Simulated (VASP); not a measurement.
# TaGa3 (I4/mmm) in VASP: single point with r2SCAN

Aim: the single point of TaGa3 with r2SCAN.

Program: VASP 6.6.1. These are calculated values, not measurements. Logs are shortened: lines on timing, memory, paths and dates and some standing lists are left out, and cuts for length are marked.

### 1 The cell of the first run

It takes space group I4/mmm (No. 139, tetragonal). The conventional cell has a = 3.790 Å, b = 3.790 Å, c = 8.664 Å, α = 90.00°, β = 90.00°, γ = 90.00°. Within 3.5 Å of Ta (site symmetry 4/mmm) lie 12 Ga at 2.68 to 2.88 Å. Ga (site symmetry 4/mmm) has 4 Ta at 2.68 Å and 8 Ga at 2.88 Å within 3.5 Å. Within 3.5 Å of Ga (site symmetry -4m2) lie 8 Ga at 2.68 to 2.88 Å and 4 Ta at 2.88 Å.

### 2 Single point, r2SCAN

POSCAR reads:

```
TaGa3
1.0
   -1.8951682315      1.8951682315      4.3318811865
    1.8951682315     -1.8951682315      4.3318811865
    1.8951682315      1.8951682315     -4.3318811865
Ta Ga
1 3
Direct
    0.0000000000      0.0000000000      0.0000000000
    0.5000000000      0.5000000000      0.0000000000
    0.7500000000      0.2500000000      0.5000000000
    0.2500000000      0.7500000000      0.5000000000
```

INCAR.step1 reads:

```
SYSTEM = TaGa3
ALGO     = Normal         ! electronic algorithm
EDIFF    = 1E-4           ! SCF threshold, eV
ENCUT    = 520            ! plane-wave cutoff, eV
GGA      = PE             ! functional
ISMEAR   = 0              ! smearing method
LASPH    = .TRUE.         ! aspherical terms in the spheres
LCHARG   = .FALSE.        ! write CHGCAR
LREAL    = .FALSE.        ! projectors in reciprocal space
LWAVE    = .TRUE.         ! write WAVECAR
NBANDS   = 33             ! bands
NELM     = 80             ! most SCF steps
PREC     = Accurate       ! precision mode
SIGMA    = 0.1            ! smearing width, eV
```

INCAR.step2 reads:

```
SYSTEM = TaGa3
ALGO     = Normal         ! electronic algorithm
EDIFF    = 1E-6           ! SCF threshold, eV
ENCUT    = 520            ! plane-wave cutoff, eV
ISIF     = 2              ! what is computed and relaxed
ISMEAR   = 0              ! smearing method
ISTART   = 1            
LASPH    = .TRUE.         ! aspherical terms in the spheres
LCHARG   = .FALSE.        ! write CHGCAR
LMIXTAU  = .TRUE.       
LREAL    = .FALSE.        ! projectors in reciprocal space
LWAVE    = .FALSE.        ! write WAVECAR
METAGGA  = R2SCAN         ! meta-GGA
NBANDS   = 33             ! bands
NELM     = 80             ! most SCF steps
PREC     = Accurate       ! precision mode
SIGMA    = 0.1            ! smearing width, eV
```

KPOINTS reads:

```
k-points
0
G
  6 6 6
  0 0 0
```

Potentials or basis: VASP PAW PBE potentials, release 64 (Ta_pv, Ga_d).

The run is started by

```sh
cat potpaw_PBE.64/Ta_pv/POTCAR potpaw_PBE.64/Ga_d/POTCAR > POTCAR
cp INCAR.step1 INCAR
mpirun -np 1 vasp_std > vasp.out
cp INCAR.step2 INCAR
mpirun -np 1 vasp_std > vasp.out
```

OUTCAR:

```text
SYSTEM = TaGa3
   EDIFF = 1E-6
   ENCUT = 520
   ISIF = 2
   ISMEAR = 0
   ISTART = 1
   LASPH = .TRUE.
   LREAL = .FALSE.
   METAGGA = R2SCAN
   NELM = 80
   PREC = Accurate

 ion  position               nearest neighbor table
   1  0.000  0.000  0.000-   2 2.68   2 2.68   2 2.68   2 2.68   4 2.88   3 2.88   4 2.88   4 2.88
                             3 2.88   3 2.88   4 2.88   3 2.88
   2  0.500  0.500  0.000-   1 2.68   1 2.68   1 2.68   1 2.68   4 2.88   3 2.88   4 2.88   3 2.88
                             4 2.88   4 2.88   3 2.88   3 2.88
   3  0.750  0.250  0.500-   4 2.68   4 2.68   4 2.68   4 2.68   2 2.88   1 2.88   2 2.88   1 2.88
                             2 2.88   2 2.88   1 2.88   1 2.88
   4  0.250  0.750  0.500-   3 2.68   3 2.68   3 2.68   3 2.68   2 2.88   1 2.88   2 2.88   2 2.88
                             1 2.88   1 2.88   2 2.88   1 2.88

  LATTYP: Found a body centered tetragonal cell.
 ALAT       =     3.7903364630
 C/A-ratio  =     2.2857502118

  Lattice vectors:

 A1 = (  -1.8951682315,   1.8951682315,   4.3318811865)
 A2 = (   1.8951682315,  -1.8951682315,   4.3318811865)
 A3 = (   1.8951682315,   1.8951682315,  -4.3318811865)

Analysis of symmetry for initial positions (statically):
=====================================================================
 Subroutine PRICEL returns:
 Original cell was already a primitive cell.

 Routine SETGRP: Setting up the symmetry group for a
 body centered tetragonal supercell.

 Subroutine GETGRP returns: Found 16 space group operations
 (whereof 16 operations were pure point group operations)
 out of a pool of 16 trial point group operations.

The static configuration has the point symmetry D_4h.

Analysis of symmetry for dynamics (positions and initial velocities):
=====================================================================
 Subroutine PRICEL returns:
 Original cell was already a primitive cell.

 Routine SETGRP: Setting up the symmetry group for a
 body centered tetragonal supercell.

 Subroutine GETGRP returns: Found 16 space group operations
 (whereof 16 operations were pure point group operations)
 out of a pool of 16 trial point group operations.

The dynamic configuration has the point symmetry D_4h.

 Subroutine INISYM returns: Found 16 space group operations
 (whereof 16 operations are pure point group operations),
 and found     1 'primitive' translations

----------------------------------------------------------------------------------------

                                     Primitive cell

  volume of cell :      62.2346

  direct lattice vectors                    reciprocal lattice vectors
    -1.895168232  1.895168232  4.331881187     0.000000000  0.263828821  0.115423295
     1.895168232 -1.895168232  4.331881187     0.263828821  0.000000000  0.115423295
     1.895168232  1.895168232 -4.331881187     0.263828821  0.263828821  0.000000000

  length of vectors
     5.093968970  5.093968970  5.093968970     0.287972540  0.287972540  0.373110297

  position of ions in fractional coordinates (direct lattice)
     0.000000000  0.000000000  0.000000000
     0.500000000  0.500000000  0.000000000
     0.750000000  0.250000000  0.500000000
     0.250000000  0.750000000  0.500000000

  ion indices of the primitive-cell ions
   primitive index   ion index
                 1           1
                 2           2
                 3           3
                 4           4

----------------------------------------------------------------------------------------

 KPOINTS: k-points

Automatic generation of k-mesh.
 Grid dimensions read from file:
 generate k-points for:    6    6    6

 Generating k-lattice:

  Cartesian coordinates                     Fractional coordinates (reciprocal lattice)
     0.000000000  0.043971470  0.019237216     0.166666667  0.000000000  0.000000000
     0.043971470  0.000000000  0.019237216     0.000000000  0.166666667  0.000000000
     0.043971470  0.043971470  0.000000000     0.000000000  0.000000000  0.166666667

  Length of vectors
     0.047995423  0.047995423  0.062185049

  Shift w.r.t. Gamma in fractional coordinates (k-lattice)
     0.000000000  0.000000000  0.000000000

 Subroutine IBZKPT returns following result:
 ===========================================

 Found     30 irreducible k-points:

 Following reciprocal coordinates:
            Coordinates               Weight
  0.000000  0.000000  0.000000      1.000000
  0.166667  0.000000 -0.000000      8.000000
  0.333333  0.000000  0.000000      8.000000
  0.500000  0.000000 -0.000000      4.000000
  0.166667  0.166667 -0.000000      8.000000
  0.333333  0.166667  0.000000     16.000000
[... 16 lines left out ...]
 -0.333333 -0.333333  0.166667      8.000000
 -0.166667 -0.333333  0.166667      8.000000
 [... further k-points ...]
   k-points           NKPTS =     30   k-points in BZ     NKDIM =     30   number of bands    NBANDS=     33
   number of dos      NEDOS =    301   number of ions     NIONS =      4
   total plane-waves  NPLWV =  64000
   dimension x,y,z NGX =    40 NGY =   40 NGZ =   40
   dimension x,y,z NGXF=    80 NGYF=   80 NGZF=   80
   ions per type =               1   3
   NGX,Y,Z   is equivalent  to a cutoff of  13.05, 13.05, 13.05 a.u.
   NGXF,Y,Z  is equivalent  to a cutoff of  26.11, 26.11, 26.11 a.u.
 SYSTEM =  TaGa3
   PREC   = accura    normal or accurate (medium, high low for compatibility)
   ISTART =      1    job   : 0-new  1-cont  2-samecut
   ICHARG =      0    charge: 1-file 2-atom 10-const
   ISPIN  =      1    spin polarized calculation?
   LNONCOLLINEAR =      F non collinear calculations
   LSORBIT =      F    spin-orbit coupling
   LASPH  =      T    aspherical Exc in radial PAW
   ENCUT  =  520.0 eV  38.22 Ry    6.18 a.u.   9.47  9.47  9.47*2*pi/ulx,y,z
   NELM   =     80;   NELMIN=  2; NELMDL=  0     # of ELM steps
   EDIFF  = 0.1E-05   stopping-criterion for ELM
   LREAL  =      F    real-space projection
   EDIFFG = 0.1E-04   stopping-criterion for IOM
   NSW    =      0    number of steps for IOM
[... 5 lines left out ...]
   TEBEG  =    0.0;   TEEND  =   0.0 temperature during run
   PSTRESS=    0.0 pullay stress
   NELECT =      50.0000    total number of electrons
   NUPDOWN=      -1.0000    fix difference up-down
   EMIN   =  10.00;   EMAX   =-10.00  energy-range for DOS
   EFERMI =   0.00;   METHOD = LEGACY
   ISMEAR =     0;   SIGMA  =   0.10  broadening in eV -4-tet -1-fermi 0-gaus
   EFERMI_NEDOS =   21; number of points for ismear=-14 and -15
   IALGO  =     38    algorithm
   IMIX   =      4    mixing-type and parameters
     AMIX     =   0.40;   BMIX     =  1.00
     AMIX_MAG =   1.60;   BMIX_MAG =  1.00
  volume/ion in A,a.u.               =      15.56       104.99
  Fermi-wavevector in a.u.,A,eV,Ry     =   1.521905  2.875983 31.513734  2.316194
  Thomas-Fermi vector in A             =   2.630556
   LORBIT       =      0    0 simple, 1 ext, 2 COOP (PROOUT), +10 PAW based schemes
   METAGGA = R2SCAN    functional components
   LHFCALC =     F    Hartree Fock is set to
   AEXX    =    0.0000 exact exchange contribution
   IVDW    =     0    specifies the selected vdW correction
   LEPSILON=     F    determine dielectric tensor
   LRPA    =     F    only Hartree local field effects (RPA)
 non-spin polarized calculation
 Gauss-broadening in eV      SIGMA  =   0.10
  energy-cutoff  :      520.00
  volume of cell :       62.23
 maximum number of plane-waves:      1690
 NGX is ok and might be reduce to    40
   NGX = 19   NGY = 19   NGZ = 19

 number of electron      49.9999992 magnetization

 Free energy of the ion-electron system (eV)
  ---------------------------------------------------
  ext. energy  EPLUGINS =         0.00000000
  ---------------------------------------------------
  free energy    TOTEN  =       -83.71665248 eV

  energy without entropy =      -83.71188079  energy(sigma->0) =      -83.71426663

 E-fermi :   7.7823     XC(G=0): -13.6908

 val. band max:        7.7210899919   @ k =   0.5000   0.5000   0.3333
 cond. band min:       7.8272812573   @ k =  -0.3333   0.5000   0.3333
 fundamental gap:      0.1061912654
 Fermi energy:         7.7822809313

 k-point     1 :       0.0000    0.0000    0.0000
  band No.  band energies     occupation
      1     -28.4127      2.00000
      2     -28.4127      2.00000
      3     -28.2247      2.00000
      4      -8.4902      2.00000
      5      -8.4088      2.00000
      6      -8.3372      2.00000
[... 25 lines left out ...]
     32      12.3442      0.00000
     33      13.3624      0.00000

 k-point     2 :       0.1667    0.0000   -0.0000
  band No.  band energies     occupation
      1     -28.4284      2.00000
      2     -28.4120      2.00000
      3     -28.2240      2.00000
      4      -8.4462      2.00000
      5      -8.3920      2.00000
      6      -8.3188      2.00000
[... 25 lines left out ...]
     32      13.5455      0.00000
     33      15.1175      0.00000

 k-point     3 :       0.3333    0.0000    0.0000
  band No.  band energies     occupation
      1     -28.4595      2.00000
      2     -28.4106      2.00000
      3     -28.2225      2.00000
      4      -8.3744      2.00000
      5      -8.3480      2.00000
      6      -8.3218      2.00000
[... 25 lines left out ...]
     32      14.0526      0.00000
     33      14.6175      0.00000

 k-point     4 :       0.5000    0.0000   -0.0000
  band No.  band energies     occupation
      1     -28.4750      2.00000
      2     -28.4099      2.00000
      3     -28.2217      2.00000
      4      -8.3634      2.00000
      5      -8.3541      2.00000
      6      -8.2880      2.00000
[... 25 lines left out ...]
     32      13.3180      0.00000
     33      16.3148      0.00000

 k-point     5 :       0.1667    0.1667   -0.0000
  band No.  band energies     occupation
      1     -28.4287      2.00000
      2     -28.4257      2.00000
      3     -28.2236      2.00000
      4      -8.4261      2.00000
      5      -8.3879      2.00000
      6      -8.3394      2.00000
[... 604 lines left out ...]
 k-point    22 :      -0.1667    0.5000    0.1667
  band No.  band energies     occupation
      1     -28.4595      2.00000
      2     -28.4107      2.00000
      3     -28.2240      2.00000
      4      -8.3863      2.00000
      5      -8.3852      2.00000
      6      -8.3287      2.00000
[... 25 lines left out ...]
     32      13.6191      0.00000
     33      15.8613      0.00000

 k-point    23 :      -0.3333   -0.3333    0.1667
  band No.  band energies     occupation
      1     -28.4286      2.00000
      2     -28.4261      2.00000
      3     -28.2259      2.00000
      4      -8.4228      2.00000
      5      -8.4110      2.00000
      6      -8.3819      2.00000
[... 25 lines left out ...]
     32      13.7127      0.00000
     33      14.9042      0.00000

 k-point    24 :      -0.1667   -0.3333    0.1667
  band No.  band energies     occupation
      1     -28.4285      2.00000
      2     -28.4121      2.00000
      3     -28.2263      2.00000
      4      -8.4352      2.00000
      5      -8.4192      2.00000
      6      -8.3733      2.00000
[... 25 lines left out ...]
     32      13.7840      0.00000
     33      15.4758      0.00000

 [... further k-points ...]

------------------------ aborting loop because EDIFF is reached ----------------------------------------

  FORCE on cell =-STRESS in cart. coord.  units (eV):
  Direction    XX          YY          ZZ          XY          YZ          ZX
  --------------------------------------------------------------------------------------
  -------------------------------------------------------------------------------------
  Total        0.1284543      0.1284543      0.0651435      0.0000000      0.0000000      0.0000000
  in kB        3.3069460      3.3069460      1.6770643      0.0000000      0.0000000      0.0000000
  external PRESSURE =       2.7636521 kB  Pullay stress =       0.0000000 kB

 VOLUME and BASIS-vectors are now :
 -----------------------------------------------------------------------------
  energy-cutoff  :      520.00
  volume of cell :       62.23
      direct lattice vectors                 reciprocal lattice vectors
    -1.895168232  1.895168232  4.331881187     0.000000000  0.263828821  0.115423295
     1.895168232 -1.895168232  4.331881187     0.263828821  0.000000000  0.115423295
     1.895168232  1.895168232 -4.331881187     0.263828821  0.263828821  0.000000000

 POSITION                                       TOTAL-FORCE (eV/Angst)
 -----------------------------------------------------------------------------------
      0.00000      0.00000      0.00000        -0.000000     -0.000000      0.000000
      0.00000      0.00000      4.33188        -0.000000     -0.000000      0.000000
     -0.00000      1.89517      2.16594         0.000000     -0.000000     -0.000000
      1.89517     -0.00000      2.16594        -0.000000      0.000000      0.000000
 -----------------------------------------------------------------------------------
    total drift:                               -0.000000     -0.000000      0.000000

  FREE ENERGIE OF THE ION-ELECTRON SYSTEM (eV)
  ---------------------------------------------------
  free  energy   TOTEN  =       -83.7166524759 eV

  energy  without entropy=      -83.7118807885  energy(sigma->0) =      -83.71426663
```

Run time: 6 min. Hardware: 1 thread of Intel Xeon 8259CL, shared host; peak memory 0.28 GiB.

Results:

| Quantity | Value |
| --- | --- |
| Free energy | -83.7167 eV |
| Pressure | 0.3 GPa |
| Band gap on the k mesh | zero (bands 25 and 26 overlap by 0.57 eV) |

Levels at points of the mesh, in eV from the Fermi level:
```tsv
k point	band 21	band 22	band 23	band 24	band 25	band 26	band 27	band 28	band 29	band 30
(0.00, 0.00, 0.00)	-4.10	-2.97	-2.75	-2.75	-0.26	0.48	1.27	1.27	3.46	4.17
(0.50, 0.00, 0.00)	-5.74	-4.95	-2.93	-1.68	-0.51	1.46	2.07	2.36	3.16	3.91
(0.50, 0.50, 0.00)	-6.72	-5.10	-4.11	-4.04	-2.69	1.74	1.91	2.03	2.93	3.53
(0.50, 0.50, 0.50)	-3.76	-2.16	-2.16	-1.40	0.13	0.13	0.52	3.66	4.22	4.73
```

Caveat: the PAW data sets were made with another functional, which shifts forces and pressure a little; spin-orbit coupling is left out, which moves the levels of the heavy elements.

The gap in the log of VASP goes by the Fermi energy; the results here count the filled bands.